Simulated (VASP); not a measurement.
# Sr3SbP (Pm-3m) in VASP: notebook

The runs below take Sr3SbP through single point, with PBEsol.

All numbers are computed with VASP 6.6.1; they aren't measurements. Logs are shortened: lines on timing, memory, paths and dates and some standing lists are left out, and cuts for length are marked.

## Step 1: The crystal as given

Symmetry: Pm-3m, No. 221, cubic system. Conventional cell: a = 5.623 Å, b = 5.623 Å, c = 5.623 Å, α = 90.00°, β = 90.00°, γ = 90.00°. Around Sr (site symmetry 4/mmm) lie 2 P at 2.81 Å. Sb (site symmetry m-3m) has 12 Sr at 3.98 Å as nearest neighbours. P (site symmetry m-3m) is surrounded by 6 Sr at 2.81 Å.

The cell comes from a database or a generator and needn't be the stable form of this composition.

## Step 2: Single point, PBEsol

Contents of INCAR:

```
SYSTEM = Sr3SbP
ALGO = Normal
EDIFF = 1E-7
ENCUT = 520
GGA = PS
ISIF = 2
ISMEAR = 0
LASPH = .TRUE.
LCHARG = .FALSE.
LREAL = .FALSE.
LWAVE = .FALSE.
NBANDS = 28
NELM = 60
PREC = Accurate
SIGMA = 0.01
```

Contents of KPOINTS:

```
k-points
0
G
  3 3 3
  0 0 0
```

Contents of POSCAR:

```
Sr3SbP
1.0
    5.6228242640      0.0000000000      0.0000000000
    0.0000000000      5.6228242640      0.0000000000
    0.0000000000      0.0000000000      5.6228242640
Sr Sb P
3 1 1
Direct
    0.0000000000      0.5000000000      0.5000000000
    0.5000000000      0.0000000000      0.5000000000
    0.5000000000      0.5000000000      0.0000000000
    0.0000000000      0.0000000000      0.0000000000
    0.5000000000      0.5000000000      0.5000000000
```

Potentials or basis: VASP PAW PBE potentials, release 64 (Sr_sv, Sb, P).

Launch:

```bash
> cat potpaw_PBE.64/Sr_sv/POTCAR potpaw_PBE.64/Sb/POTCAR potpaw_PBE.64/P/POTCAR > POTCAR
> mpirun -np 1 vasp_std > vasp.out
```

OUTCAR:

```text
SYSTEM = Sr3SbP
   EDIFF = 1E-7
   ENCUT = 520
   GGA = PS
   ISIF = 2
   ISMEAR = 0
   LASPH = .TRUE.
   LREAL = .FALSE.
   NELM = 60
   PREC = Accurate

 ion  position               nearest neighbor table
   1  0.000  0.500  0.500-   5 2.81   5 2.81   4 3.98   2 3.98   3 3.98   4 3.98   2 3.98   4 3.98
                             4 3.98   2 3.98   3 3.98   3 3.98   3 3.98   2 3.98
   2  0.500  0.000  0.500-   5 2.81   5 2.81   4 3.98   1 3.98   3 3.98   4 3.98   1 3.98   3 3.98
                             3 3.98   3 3.98   1 3.98   4 3.98   4 3.98   1 3.98
   3  0.500  0.500  0.000-   5 2.81   5 2.81   4 3.98   1 3.98   1 3.98   2 3.98   2 3.98   2 3.98
                             4 3.98   2 3.98   1 3.98   4 3.98   1 3.98   4 3.98
   4  0.000  0.000  0.000-   1 3.98   2 3.98   3 3.98   1 3.98   2 3.98   1 3.98   3 3.98   1 3.98
                             2 3.98   3 3.98   2 3.98   3 3.98
   5  0.500  0.500  0.500-   1 2.81   2 2.81   3 2.81   3 2.81   2 2.81   1 2.81

  LATTYP: Found a simple cubic cell.
 ALAT       =     5.6228242640

  Lattice vectors:

 A1 = (   5.6228242640,   0.0000000000,   0.0000000000)
 A2 = (   0.0000000000,   5.6228242640,   0.0000000000)
 A3 = (   0.0000000000,   0.0000000000,   5.6228242640)

Analysis of symmetry for initial positions (statically):
=====================================================================
 Subroutine PRICEL returns:
 Original cell was already a primitive cell.

 Routine SETGRP: Setting up the symmetry group for a
 simple cubic supercell.

 Subroutine GETGRP returns: Found 48 space group operations
 (whereof 48 operations were pure point group operations)
 out of a pool of 48 trial point group operations.

The static configuration has the point symmetry O_h .

Analysis of symmetry for dynamics (positions and initial velocities):
=====================================================================
 Subroutine PRICEL returns:
 Original cell was already a primitive cell.

 Routine SETGRP: Setting up the symmetry group for a
 simple cubic supercell.

 Subroutine GETGRP returns: Found 48 space group operations
 (whereof 48 operations were pure point group operations)
 out of a pool of 48 trial point group operations.

The dynamic configuration has the point symmetry O_h .

 Subroutine INISYM returns: Found 48 space group operations
 (whereof 48 operations are pure point group operations),
 and found     1 'primitive' translations

----------------------------------------------------------------------------------------

                                     Primitive cell

  volume of cell :     177.7721

  direct lattice vectors                    reciprocal lattice vectors
     5.622824264  0.000000000  0.000000000     0.177846568  0.000000000  0.000000000
     0.000000000  5.622824264  0.000000000     0.000000000  0.177846568  0.000000000
     0.000000000  0.000000000  5.622824264     0.000000000  0.000000000  0.177846568

  length of vectors
     5.622824264  5.622824264  5.622824264     0.177846568  0.177846568  0.177846568

  position of ions in fractional coordinates (direct lattice)
     0.000000000  0.500000000  0.500000000
     0.500000000  0.000000000  0.500000000
     0.500000000  0.500000000  0.000000000
     0.000000000  0.000000000  0.000000000
     0.500000000  0.500000000  0.500000000

  ion indices of the primitive-cell ions
   primitive index   ion index
                 1           1
                 2           2
                 3           3
                 4           4
                 5           5

----------------------------------------------------------------------------------------

 KPOINTS: k-points

Automatic generation of k-mesh.
 Grid dimensions read from file:
 generate k-points for:    3    3    3

 Generating k-lattice:

  Cartesian coordinates                     Fractional coordinates (reciprocal lattice)
     0.059282189  0.000000000  0.000000000     0.333333333  0.000000000  0.000000000
     0.000000000  0.059282189  0.000000000     0.000000000  0.333333333  0.000000000
     0.000000000  0.000000000  0.059282189     0.000000000  0.000000000  0.333333333

  Length of vectors
     0.059282189  0.059282189  0.059282189

  Shift w.r.t. Gamma in fractional coordinates (k-lattice)
     0.000000000  0.000000000  0.000000000

 Subroutine IBZKPT returns following result:
 ===========================================

 Found      4 irreducible k-points:

 Following reciprocal coordinates:
            Coordinates               Weight
  0.000000  0.000000  0.000000      1.000000
  0.333333  0.000000  0.000000      6.000000
  0.333333  0.333333  0.000000     12.000000
  0.333333  0.333333  0.333333      8.000000
   k-points           NKPTS =      4   k-points in BZ     NKDIM =      4   number of bands    NBANDS=     28
   number of dos      NEDOS =    301   number of ions     NIONS =      5
   total plane-waves  NPLWV =  74088
   dimension x,y,z NGX =    42 NGY =   42 NGZ =   42
   dimension x,y,z NGXF=    84 NGYF=   84 NGZF=   84
   ions per type =               3   1   1
   NGX,Y,Z   is equivalent  to a cutoff of  12.42, 12.42, 12.42 a.u.
   NGXF,Y,Z  is equivalent  to a cutoff of  24.84, 24.84, 24.84 a.u.
 SYSTEM =  Sr3SbP
   PREC   = accura    normal or accurate (medium, high low for compatibility)
   ISTART =      0    job   : 0-new  1-cont  2-samecut
   ICHARG =      2    charge: 1-file 2-atom 10-const
   ISPIN  =      1    spin polarized calculation?
   LNONCOLLINEAR =      F non collinear calculations
   LSORBIT =      F    spin-orbit coupling
   LASPH  =      T    aspherical Exc in radial PAW
   ENCUT  =  520.0 eV  38.22 Ry    6.18 a.u.  10.45 10.45 10.45*2*pi/ulx,y,z
   NELM   =     60;   NELMIN=  2; NELMDL= -5     # of ELM steps
   EDIFF  = 0.1E-06   stopping-criterion for ELM
   LREAL  =      F    real-space projection
   EDIFFG = 0.1E-05   stopping-criterion for IOM
   NSW    =      0    number of steps for IOM
   IBRION =     -1    ionic relax: 0-MD 1-quasi-New 2-CG
   NFREE  =      0    steps in history (QN), initial steepest desc. (CG)
   ISIF   =      2    stress and relaxation
   ISYM   =      2    0-nonsym 1-usesym 2-fastsym
   POTIM  = 0.5000    time-step for ionic-motion
   TEBEG  =    0.0;   TEEND  =   0.0 temperature during run
   PSTRESS=    0.0 pullay stress
   NELECT =      40.0000    total number of electrons
   NUPDOWN=      -1.0000    fix difference up-down
   EMIN   =  10.00;   EMAX   =-10.00  energy-range for DOS
   EFERMI =   0.00;   METHOD = LEGACY
   ISMEAR =     0;   SIGMA  =   0.01  broadening in eV -4-tet -1-fermi 0-gaus
   EFERMI_NEDOS =   21; number of points for ismear=-14 and -15
   IALGO  =     38    algorithm
   IMIX   =      4    mixing-type and parameters
     AMIX     =   0.40;   BMIX     =  1.00
     AMIX_MAG =   1.60;   BMIX_MAG =  1.00
  volume/ion in A,a.u.               =      35.55       239.93
  Fermi-wavevector in a.u.,A,eV,Ry     =   0.995727  1.881651 13.489801  0.991472
  Thomas-Fermi vector in A             =   2.127767
   LORBIT       =      0    0 simple, 1 ext, 2 COOP (PROOUT), +10 PAW based schemes
   GGA     = PS    functional components
   LHFCALC =     F    Hartree Fock is set to
   AEXX    =    0.0000 exact exchange contribution
   IVDW    =     0    specifies the selected vdW correction
   LEPSILON=     F    determine dielectric tensor
   LRPA    =     F    only Hartree local field effects (RPA)
 non-spin polarized calculation
 Gauss-broadening in eV      SIGMA  =   0.01
  energy-cutoff  :      520.00
  volume of cell :      177.77
 maximum number of plane-waves:      4801
 NGX is ok and might be reduce to    42
   NGX = 21   NGY = 21   NGZ = 21

 number of electron      39.9999996 magnetization

 Free energy of the ion-electron system (eV)
  ---------------------------------------------------
  ext. energy  EPLUGINS =         0.00000000
  ---------------------------------------------------
  free energy    TOTEN  =       -20.35193051 eV

  energy without entropy =      -20.35193051  energy(sigma->0) =      -20.35193051

 E-fermi :   2.9372     XC(G=0):  -8.5299

 val. band max:        2.8598070573   @ k =   0.0000   0.0000   0.0000
 cond. band min:       3.2346058779   @ k =   0.0000   0.0000   0.0000
 fundamental gap:      0.3747988207
 Fermi energy:         2.9372145506

 k-point     1 :       0.0000    0.0000    0.0000
  band No.  band energies     occupation
      1     -32.5311      2.00000
      2     -32.4890      2.00000
      3     -32.4890      2.00000
      4     -14.7628      2.00000
      5     -14.7628      2.00000
      6     -14.7628      2.00000
[... 20 lines left out ...]
     27       6.8443      0.00000
     28       6.8443      0.00000

 k-point     2 :       0.3333    0.0000    0.0000
  band No.  band energies     occupation
      1     -32.5221      2.00000
      2     -32.4977      2.00000
      3     -32.4890      2.00000
      4     -14.7225      2.00000
      5     -14.7225      2.00000
      6     -14.7075      2.00000
[... 20 lines left out ...]
     27       6.1565      0.00000
     28       7.1352      0.00000

 k-point     3 :       0.3333    0.3333    0.0000
  band No.  band energies     occupation
      1     -32.5147      2.00000
      2     -32.4992      2.00000
      3     -32.4946      2.00000
      4     -14.7954      2.00000
      5     -14.6982      2.00000
      6     -14.6766      2.00000
[... 20 lines left out ...]
     27       6.4717      0.00000
     28       6.7274      0.00000

 k-point     4 :       0.3333    0.3333    0.3333
  band No.  band energies     occupation
      1     -32.5097      2.00000
      2     -32.4992      2.00000
      3     -32.4992      2.00000
      4     -14.9232      2.00000
      5     -14.7074      2.00000
      6     -14.7044      2.00000
[... 20 lines left out ...]
     27       6.4750      0.00000
     28       6.6941      0.00000

------------------------ aborting loop because EDIFF is reached ----------------------------------------

  FORCE on cell =-STRESS in cart. coord.  units (eV):
  Direction    XX          YY          ZZ          XY          YZ          ZX
  --------------------------------------------------------------------------------------
  -------------------------------------------------------------------------------------
  Total        1.0131197      1.0131197      1.0131197      0.0000000      0.0000000     -0.0000000
  in kB        9.1307781      9.1307781      9.1307781      0.0000000      0.0000000     -0.0000000
  external PRESSURE =       9.1307781 kB  Pullay stress =       0.0000000 kB

 VOLUME and BASIS-vectors are now :
 -----------------------------------------------------------------------------
  energy-cutoff  :      520.00
  volume of cell :      177.77
      direct lattice vectors                 reciprocal lattice vectors
     5.622824264  0.000000000  0.000000000     0.177846568  0.000000000  0.000000000
     0.000000000  5.622824264  0.000000000     0.000000000  0.177846568  0.000000000
     0.000000000  0.000000000  5.622824264     0.000000000  0.000000000  0.177846568

 POSITION                                       TOTAL-FORCE (eV/Angst)
 -----------------------------------------------------------------------------------
      0.00000      2.81141      2.81141         0.000000      0.000000      0.000000
      2.81141      0.00000      2.81141         0.000000      0.000000      0.000000
      2.81141      2.81141      0.00000         0.000000      0.000000      0.000000
      0.00000      0.00000      0.00000         0.000000      0.000000      0.000000
      2.81141      2.81141      2.81141         0.000000      0.000000      0.000000
 -----------------------------------------------------------------------------------
    total drift:                                0.000000     -0.000000      0.000000

  FREE ENERGIE OF THE ION-ELECTRON SYSTEM (eV)
  ---------------------------------------------------
  free  energy   TOTEN  =       -20.3519305057 eV

  energy  without entropy=      -20.3519305057  energy(sigma->0) =      -20.35193051
```

Run time: 28 s. Hardware: 1 thread of Intel Xeon 6975P-C (Granite Rapids), shared host; peak memory 0.25 GiB.

What came out:

* Free energy: -20.3519 eV
* Pressure: 0.9 GPa
* Band gap on the k mesh: 0.37 eV, direct

Caveat: the PAW data sets were made with another functional, which shifts forces and pressure a little; spin-orbit coupling is left out, which moves the levels of the heavy elements.

## Step 3: Single point, PBEsol

This run uses another cell than the first one, of 36.31 Å³/atom, 1.021 times its volume.

Contents of INCAR:

```
SYSTEM = Sr3SbP
  ALGO = Normal
  EDIFF = 1E-7
  ENCUT = 520
  GGA = PS
  ISIF = 2
  ISMEAR = 0
  LASPH = .True.
  LCHARG = .False.
  LREAL = .False.
  LWAVE = .False.
  NBANDS = 28
  NELM = 60
  PREC = Accurate
  SIGMA = 0.01
```

Contents of KPOINTS:

```
k-points
0
Gamma
  3 3 3
  0 0 0
```

POSCAR, as its differences from that of step 2:

```diff
@@ -2,5 +2,5 @@
 1.0
-    5.6228242640      0.0000000000      0.0000000000
-    0.0000000000      5.6228242640      0.0000000000
-    0.0000000000      0.0000000000      5.6228242640
+    5.6624229227      0.0000000000      0.0000000000
+    0.0000000000      5.6624229227      0.0000000000
+    0.0000000000      0.0000000000      5.6624229227
 Sr Sb P
```

Potentials or basis: VASP PAW PBE potentials, release 64 (Sr_sv, Sb, P).

Launch:

```bash
> cat potpaw_PBE.64/Sr_sv/POTCAR potpaw_PBE.64/Sb/POTCAR potpaw_PBE.64/P/POTCAR > POTCAR
> mpirun -np 1 vasp_std > vasp.out
```

It took 31 s on 1 thread of Intel Xeon 6975P-C (Granite Rapids), shared host; peak memory 0.25 GiB.

The run converged. Its results:

```yaml
Free_energy: -20.3646 eV
Pressure: 0.1 GPa
Band_gap_on_the_k_mesh: 0.33 eV, direct
```

Levels at points of the mesh, in eV from the valence-band top:
| k point | band 18 | band 19 | band 20 | band 21 | band 22 | band 23 |
| --- | --- | --- | --- | --- | --- | --- |
| (0.00, 0.00, 0.00) | 0.00 | 0.00 | 0.00 | 0.33 | 0.60 | 0.60 |

Caveat: the PAW data sets were made with another functional, which shifts forces and pressure a little; spin-orbit coupling is left out, which moves the levels of the heavy elements.

[end of part 1 of 3]
